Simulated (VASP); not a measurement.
# ZrAu (P4/mmm) in VASP: single point with r2SCAN

Aim: the single point of ZrAu with r2SCAN.

All numbers are computed with VASP 6.6.1; they aren't measurements. Logs are shortened: lines on timing, memory, paths and dates and some standing lists are left out, and cuts for length are marked.

## 1. The cell of the first run

It takes space group P4/mmm (No. 123, tetragonal). The conventional cell has a = 3.138 Å, b = 3.138 Å, c = 4.041 Å, α = 90.00°, β = 90.00°, γ = 90.00°. Within 4.1 Å of Zr (site symmetry 4/mmm) lie 8 Au at 3.00 Å and 6 Zr at 3.14 to 4.04 Å. Within 4.1 Å of Au (site symmetry 4/mmm) lie 8 Zr at 3.00 Å and 6 Au at 3.14 to 4.04 Å.

## 2. Single point, r2SCAN (biaxial strain in the a-b plane: +1.5 %)

Input file POSCAR:

```
ZrAu
1.0
    3.1383563830      0.0000000000      0.0000000000
    0.0000000000      3.1383563830      0.0000000000
    0.0000000000      0.0000000000      4.0407532999
Zr Au
1 1
Direct
    0.0000000000      0.0000000000      0.0000000000
    0.5000000000      0.5000000000      0.5000000000
```

Input file INCAR.step1:

```
  PREC = Accurate
  ENCUT = 590
  ISMEAR = 0
  SIGMA = 0.1
  LREAL = F
  LASPH = T
  NELM = 120
  NBANDS = 22
  GGA = PE
  ALGO = Normal
  EDIFF = 1E-5
  LWAVE = T
  LCHARG = F
  GGA_COMPAT = F
```

Input file INCAR.step2:

```
  PREC = Accurate
  ENCUT = 590
  EDIFF = 1E-6
  ISMEAR = 0
  SIGMA = 0.1
  LREAL = F
  LASPH = T
  NELM = 120
  ALGO = Normal
  ISIF = 2
  LWAVE = F
  LCHARG = F
  METAGGA = R2SCAN
  LMIXTAU = T
  NBANDS = 22
  ISTART = 1
  GGA_COMPAT = F
```

Input file KPOINTS:

```
Automatic mesh
0
Gamma
  14 14 10
```

Potentials or basis: VASP PAW PBE potentials, release 64 (Zr_sv, Au_sv_GW).

Run with:

```
> cat potpaw_PBE.64/Zr_sv/POTCAR potpaw_PBE.64/Au_sv_GW/POTCAR > POTCAR
> cp INCAR.step1 INCAR
> mpirun -np 1 vasp_std > vasp.out
> cp INCAR.step2 INCAR
> mpirun -np 1 vasp_std > vasp.out
```

OUTCAR:

```text
PREC = Accurate
   ENCUT = 590
   EDIFF = 1E-6
   ISMEAR = 0
   LREAL = F
   LASPH = T
   NELM = 120
   ISIF = 2
   METAGGA = R2SCAN
   ISTART = 1

 ion  position               nearest neighbor table
   1  0.000  0.000  0.000-   2 3.00   2 3.00   2 3.00   2 3.00   2 3.00   2 3.00   2 3.00   2 3.00

   2  0.500  0.500  0.500-   1 3.00   1 3.00   1 3.00   1 3.00   1 3.00   1 3.00   1 3.00   1 3.00

  LATTYP: Found a simple tetragonal cell.
 ALAT       =     3.1383563830
 C/A-ratio  =     1.2875380635

  Lattice vectors:

 A1 = (   3.1383563830,   0.0000000000,   0.0000000000)
 A2 = (   0.0000000000,   3.1383563830,   0.0000000000)
 A3 = (   0.0000000000,   0.0000000000,   4.0407532999)

Analysis of symmetry for initial positions (statically):
=====================================================================
 Subroutine PRICEL returns:
 Original cell was already a primitive cell.

 Routine SETGRP: Setting up the symmetry group for a
 simple tetragonal supercell.

 Subroutine GETGRP returns: Found 16 space group operations
 (whereof 16 operations were pure point group operations)
 out of a pool of 16 trial point group operations.

The static configuration has the point symmetry D_4h.

Analysis of symmetry for dynamics (positions and initial velocities):
=====================================================================
 Subroutine PRICEL returns:
 Original cell was already a primitive cell.

 Routine SETGRP: Setting up the symmetry group for a
 simple tetragonal supercell.

 Subroutine GETGRP returns: Found 16 space group operations
 (whereof 16 operations were pure point group operations)
 out of a pool of 16 trial point group operations.

The dynamic configuration has the point symmetry D_4h.

 Subroutine INISYM returns: Found 16 space group operations
 (whereof 16 operations are pure point group operations),
 and found     1 'primitive' translations

----------------------------------------------------------------------------------------

                                     Primitive cell

  volume of cell :      39.7985

  direct lattice vectors                    reciprocal lattice vectors
     3.138356383  0.000000000  0.000000000     0.318638127  0.000000000  0.000000000
     0.000000000  3.138356383  0.000000000     0.000000000  0.318638127  0.000000000
     0.000000000  0.000000000  4.040753300     0.000000000  0.000000000  0.247478608

  length of vectors
     3.138356383  3.138356383  4.040753300     0.318638127  0.318638127  0.247478608

  position of ions in fractional coordinates (direct lattice)
     0.000000000  0.000000000  0.000000000
     0.500000000  0.500000000  0.500000000

  ion indices of the primitive-cell ions
   primitive index   ion index
                 1           1
                 2           2

----------------------------------------------------------------------------------------

 KPOINTS: Automatic mesh

Automatic generation of k-mesh.
 Grid dimensions read from file:
 generate k-points for:   14   14   10

 Generating k-lattice:

  Cartesian coordinates                     Fractional coordinates (reciprocal lattice)
     0.022759866  0.000000000  0.000000000     0.071428571  0.000000000  0.000000000
     0.000000000  0.022759866  0.000000000     0.000000000  0.071428571  0.000000000
     0.000000000  0.000000000  0.024747861     0.000000000  0.000000000  0.100000000

  Length of vectors
     0.022759866  0.022759866  0.024747861

  Shift w.r.t. Gamma in fractional coordinates (k-lattice)
     0.000000000  0.000000000  0.000000000

 Subroutine IBZKPT returns following result:
 ===========================================

 Found    216 irreducible k-points:

 Following reciprocal coordinates:
            Coordinates               Weight
  0.000000  0.000000  0.000000      1.000000
  0.071429  0.000000  0.000000      4.000000
  0.142857  0.000000  0.000000      4.000000
  0.214286  0.000000  0.000000      4.000000
  0.285714  0.000000  0.000000      4.000000
  0.357143  0.000000  0.000000      4.000000
[... 16 lines left out ...]
  0.285714  0.214286  0.000000      8.000000
  0.357143  0.214286  0.000000      8.000000
 [... further k-points ...]
   k-points           NKPTS =    216   k-points in BZ     NKDIM =    216   number of bands    NBANDS=     22
   number of dos      NEDOS =    301   number of ions     NIONS =      2
   total plane-waves  NPLWV =  25088
   dimension x,y,z NGX =    28 NGY =   28 NGZ =   32
   dimension x,y,z NGXF=    56 NGYF=   56 NGZF=   64
   ions per type =               1   1
   NGX,Y,Z   is equivalent  to a cutoff of  14.83, 14.83, 13.17 a.u.
   NGXF,Y,Z  is equivalent  to a cutoff of  29.66, 29.66, 26.33 a.u.
 SYSTEM =  unknown system
   PREC   = accura    normal or accurate (medium, high low for compatibility)
   ISTART =      1    job   : 0-new  1-cont  2-samecut
   ICHARG =      0    charge: 1-file 2-atom 10-const
   ISPIN  =      1    spin polarized calculation?
   LNONCOLLINEAR =      F non collinear calculations
   LSORBIT =      F    spin-orbit coupling
   LASPH  =      T    aspherical Exc in radial PAW
   ENCUT  =  590.0 eV  43.36 Ry    6.59 a.u.   6.22  6.22  8.00*2*pi/ulx,y,z
   NELM   =    120;   NELMIN=  2; NELMDL=  0     # of ELM steps
   EDIFF  = 0.1E-05   stopping-criterion for ELM
   LREAL  =      F    real-space projection
   EDIFFG = 0.1E-04   stopping-criterion for IOM
   NSW    =      0    number of steps for IOM
   IBRION =     -1    ionic relax: 0-MD 1-quasi-New 2-CG
   NFREE  =      0    steps in history (QN), initial steepest desc. (CG)
   ISIF   =      2    stress and relaxation
   ISYM   =      2    0-nonsym 1-usesym 2-fastsym
   POTIM  = 0.5000    time-step for ionic-motion
   TEBEG  =    0.0;   TEEND  =   0.0 temperature during run
   PSTRESS=    0.0 pullay stress
   NELECT =      31.0000    total number of electrons
   NUPDOWN=      -1.0000    fix difference up-down
   EMIN   =  10.00;   EMAX   =-10.00  energy-range for DOS
   EFERMI =   0.00;   METHOD = LEGACY
   ISMEAR =     0;   SIGMA  =   0.10  broadening in eV -4-tet -1-fermi 0-gaus
   EFERMI_NEDOS =   21; number of points for ismear=-14 and -15
   IALGO  =     38    algorithm
   IMIX   =      4    mixing-type and parameters
     AMIX     =   0.40;   BMIX     =  1.00
     AMIX_MAG =   1.60;   BMIX_MAG =  1.00
  volume/ion in A,a.u.               =      19.90       134.29
  Fermi-wavevector in a.u.,A,eV,Ry     =   1.506283  2.846461 30.870083  2.268887
  Thomas-Fermi vector in A             =   2.617020
   LORBIT       =      0    0 simple, 1 ext, 2 COOP (PROOUT), +10 PAW based schemes
   METAGGA = R2SCAN    functional components
   LHFCALC =     F    Hartree Fock is set to
   AEXX    =    0.0000 exact exchange contribution
   IVDW    =     0    specifies the selected vdW correction
   LEPSILON=     F    determine dielectric tensor
   LRPA    =     F    only Hartree local field effects (RPA)
 non-spin polarized calculation
 Gauss-broadening in eV      SIGMA  =   0.10
  energy-cutoff  :      590.00
  volume of cell :       39.80
 maximum number of plane-waves:      1328
 NGX is ok and might be reduce to    28
   NGX = 13   NGY = 13   NGZ = 17

 number of electron      30.9999992 magnetization

 Free energy of the ion-electron system (eV)
  ---------------------------------------------------
  ext. energy  EPLUGINS =         0.00000000
  ---------------------------------------------------
  free energy    TOTEN  =       -73.68299044 eV

  energy without entropy =      -73.67238830  energy(sigma->0) =      -73.67768937

 E-fermi :   9.2764     XC(G=0): -13.0746

 val. band max:        9.2742415388   @ k =   0.2857   0.0000   0.3000
 cond. band min:       9.2774697252   @ k =   0.5000   0.0000   0.4000
 fundamental gap:      0.0032281864
 Fermi energy:         9.2763794167

 k-point     1 :       0.0000    0.0000    0.0000
  band No.  band energies     occupation
      1     -99.4618      2.00000
      2     -50.1451      2.00000
      3     -50.0746      2.00000
      4     -50.0746      2.00000
      5     -41.6630      2.00000
      6     -19.0646      2.00000
[... 14 lines left out ...]
     21      18.1658      0.00000
     22      18.1658      0.00000

 k-point     2 :       0.0714    0.0000    0.0000
  band No.  band energies     occupation
      1     -99.4617      2.00000
      2     -50.1449      2.00000
      3     -50.0768      2.00000
      4     -50.0744      2.00000
      5     -41.6598      2.00000
      6     -19.0616      2.00000
[... 14 lines left out ...]
     21      17.4872      0.00000
     22      18.4978      0.00000

 k-point     3 :       0.1429    0.0000    0.0000
  band No.  band energies     occupation
      1     -99.4616      2.00000
      2     -50.1444      2.00000
      3     -50.0832      2.00000
      4     -50.0739      2.00000
      5     -41.6507      2.00000
      6     -19.0530      2.00000
[... 14 lines left out ...]
     21      16.2085      0.00000
     22      19.3396      0.00000

 k-point     4 :       0.2143    0.0000    0.0000
  band No.  band energies     occupation
      1     -99.4613      2.00000
      2     -50.1436      2.00000
      3     -50.0923      2.00000
      4     -50.0732      2.00000
      5     -41.6376      2.00000
      6     -19.0405      2.00000
[... 14 lines left out ...]
     21      16.2223      0.00000
     22      20.4949      0.00000

 k-point     5 :       0.2857    0.0000    0.0000
  band No.  band energies     occupation
      1     -99.4611      2.00000
      2     -50.1427      2.00000
      3     -50.1024      2.00000
      4     -50.0725      2.00000
      5     -41.6229      2.00000
      6     -19.0341      2.00000
[... 14 lines left out ...]
     21      17.5453      0.00000
     22      20.0809      0.00000

 k-point     6 :       0.3571    0.0000    0.0000
  band No.  band energies     occupation
      1     -99.4608      2.00000
      2     -50.1418      2.00000
      3     -50.1116      2.00000
      4     -50.0718      2.00000
      5     -41.6097      2.00000
      6     -19.1638      2.00000
[... 14 lines left out ...]
     21      18.9292      0.00000
     22      19.5379      0.00000

 k-point     7 :       0.4286    0.0000    0.0000
  band No.  band energies     occupation
      1     -99.4607      2.00000
      2     -50.1413      2.00000
      3     -50.1178      2.00000
      4     -50.0713      2.00000
      5     -41.6005      2.00000
      6     -19.2522      2.00000
[... 324 lines left out ...]
      6     -19.2330      2.00000
[... 14 lines left out ...]
     21      18.9733      0.00000
     22      20.3428      0.00000

 k-point    21 :       0.5000    0.1429    0.0000
  band No.  band energies     occupation
      1     -99.4604      2.00000
      2     -50.1404      2.00000
      3     -50.1192      2.00000
      4     -50.0795      2.00000
      5     -41.5860      2.00000
      6     -19.2638      2.00000
[... 14 lines left out ...]
     21      18.7874      0.00000
     22      21.3998      0.00000

 k-point    22 :       0.2143    0.2143    0.0000
  band No.  band energies     occupation
      1     -99.4609      2.00000
      2     -50.1420      2.00000
      3     -50.0911      2.00000
      4     -50.0906      2.00000
      5     -41.6130      2.00000
      6     -19.0138      2.00000
[... 14 lines left out ...]
     21      16.7305      0.00000
     22      17.5367      0.00000

 k-point    23 :       0.2857    0.2143    0.0000
  band No.  band energies     occupation
      1     -99.4606      2.00000
      2     -50.1412      2.00000
      3     -50.1009      2.00000
      4     -50.0899      2.00000
      5     -41.5988      2.00000
      6     -19.0014      2.00000
[... 14 lines left out ...]
     21      17.3546      0.00000
     22      18.3105      0.00000

 k-point    24 :       0.3571    0.2143    0.0000
  band No.  band energies     occupation
      1     -99.4604      2.00000
      2     -50.1404      2.00000
      3     -50.1099      2.00000
      4     -50.0892      2.00000
      5     -41.5860      2.00000
      6     -19.1268      2.00000
[... 14 lines left out ...]
     21      18.0315      0.00000
     22      19.1682      0.00000

 [... further k-points ...]
[... 5 lines left out ...]
  --------------------------------------------------------------------------------------
  -------------------------------------------------------------------------------------
  Total       -0.6781230     -0.6781230     -0.4978692      0.0000000      0.0000000      0.0000000
  in kB      -27.2993451    -27.2993451    -20.0428285      0.0000000      0.0000000      0.0000000
  external PRESSURE =     -24.8805062 kB  Pullay stress =       0.0000000 kB

 VOLUME and BASIS-vectors are now :
 -----------------------------------------------------------------------------
  energy-cutoff  :      590.00
  volume of cell :       39.80
      direct lattice vectors                 reciprocal lattice vectors
     3.138356383  0.000000000  0.000000000     0.318638127  0.000000000  0.000000000
     0.000000000  3.138356383  0.000000000     0.000000000  0.318638127  0.000000000
     0.000000000  0.000000000  4.040753300     0.000000000  0.000000000  0.247478608

 POSITION                                       TOTAL-FORCE (eV/Angst)
 -----------------------------------------------------------------------------------
      0.00000      0.00000      0.00000         0.000000      0.000000      0.000000
      1.56918      1.56918      2.02038         0.000000      0.000000      0.000000
 -----------------------------------------------------------------------------------
    total drift:                                0.000000      0.000000      0.000000

  FREE ENERGIE OF THE ION-ELECTRON SYSTEM (eV)
  ---------------------------------------------------
  free  energy   TOTEN  =       -73.6829904360 eV

  energy  without entropy=      -73.6723883026  energy(sigma->0) =      -73.67768937
```

It took 10 min on 1 thread of Intel Xeon Platinum 8259CL at 2.50GHz (Skylake/Cascade Lake), shared host; peak memory 0.37 GiB.

Results:

| Property | Result |
| --- | --- |
| Free energy | -73.6830 eV |
| Pressure | -2.5 GPa |
| Band gap on the k mesh | zero (an odd number of electrons rules out a gap without spin polarisation) |

Levels at points of the mesh, in eV from the Fermi level:
| k point | band 14 | band 15 | band 16 | band 17 | band 18 | band 19 |
| --- | --- | --- | --- | --- | --- | --- |
| (0.00, 0.00, 0.00) | -4.05 | -0.62 | 0.44 | 2.85 | 3.81 | 3.81 |
| (0.50, 0.00, 0.00) | -3.41 | -1.78 | -1.08 | -0.60 | 1.76 | 3.20 |
| (0.50, 0.50, 0.00) | -1.41 | 1.18 | 1.18 | 2.71 | 2.71 | 2.87 |
| (0.00, 0.00, 0.50) | -4.35 | -3.99 | -1.36 | 1.99 | 2.01 | 2.01 |
| (0.50, 0.00, 0.50) | -2.32 | -0.47 | -0.02 | 0.22 | 3.03 | 3.82 |
| (0.50, 0.50, 0.50) | -2.80 | -1.96 | -1.96 | 1.83 | 3.35 | 5.81 |

Caveat: the cell differs from its parent crystal (biaxial strain in the a-b plane: +1.5 %); the PAW data sets were made with another functional, which shifts forces and pressure a little; spin-orbit coupling is left out, which moves the levels of the heavy elements.
